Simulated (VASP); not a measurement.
Set up this calculation in VASP 6.6.1, as the native input.

- Task: single point
- Functional: PBE
- Potentials or basis: VASP PAW PBE potentials, release 64 (Si)
- Cutoff: 520 eV
- k mesh: 14 × 14 × 14
- Occupations: fermi-dirac, width 0.15 eV
- Spin: no spin polarisation
- Dipole correction: no
- Further INCAR settings: ALGO = Normal; EDIFF = 1e-06; NBANDS = 8

The structure of Si lies in POSCAR:

```
Si
1.0
    2.6342507943     -0.0049257927     -0.0000001364
   -1.3333369231      2.2718965998     -0.0000001364
   -0.6504568168     -1.1334851965      2.2872294921
Si
1
Direct
    0.0000000000      0.0000000000      0.0000000000
```

One way to write it, as run:

INCAR

```
PREC     = Accurate       # precision mode
ENCUT    = 520            # plane-wave cutoff, eV
EDIFF    = 1E-6           # SCF threshold, eV
ISMEAR   = -1             # smearing method
SIGMA    = 0.15           # smearing width, eV
LREAL    = F              # projectors in reciprocal space
LASPH    = T              # aspherical terms in the spheres
NELM     = 100            # most SCF steps
ALGO     = Normal         # electronic algorithm
ISIF     = 2              # what is computed and relaxed
LWAVE    = F              # write WAVECAR
LCHARG   = T              # write CHGCAR
GGA      = PE             # functional
LELF     = T              # ELF
LVHAR    = T            
NBANDS   = 8              # bands
```

KPOINTS

```
regular mesh
0
Gamma
  14 14 14
```

Potentials or basis: VASP PAW PBE potentials, release 64 (Si).

Run with:

```console
$ cat potpaw_PBE.64/Si/POTCAR > POTCAR
$ mpirun -np 1 vasp_std > vasp.out
```

It gave:

```yaml
Pressure: 6.0 GPa
Band_gap_on_the_k_mesh: zero (band 2 reaches 20.88 eV, above the bottom of band 3 at 7.54 eV)
```

Wall time 13 s on 1 thread of Intel(R) Xeon(R) Platinum 8259CL CPU @ 2.50GHz (Skylake/Cascade Lake), with other jobs on the host, peak memory 0.13 GiB.
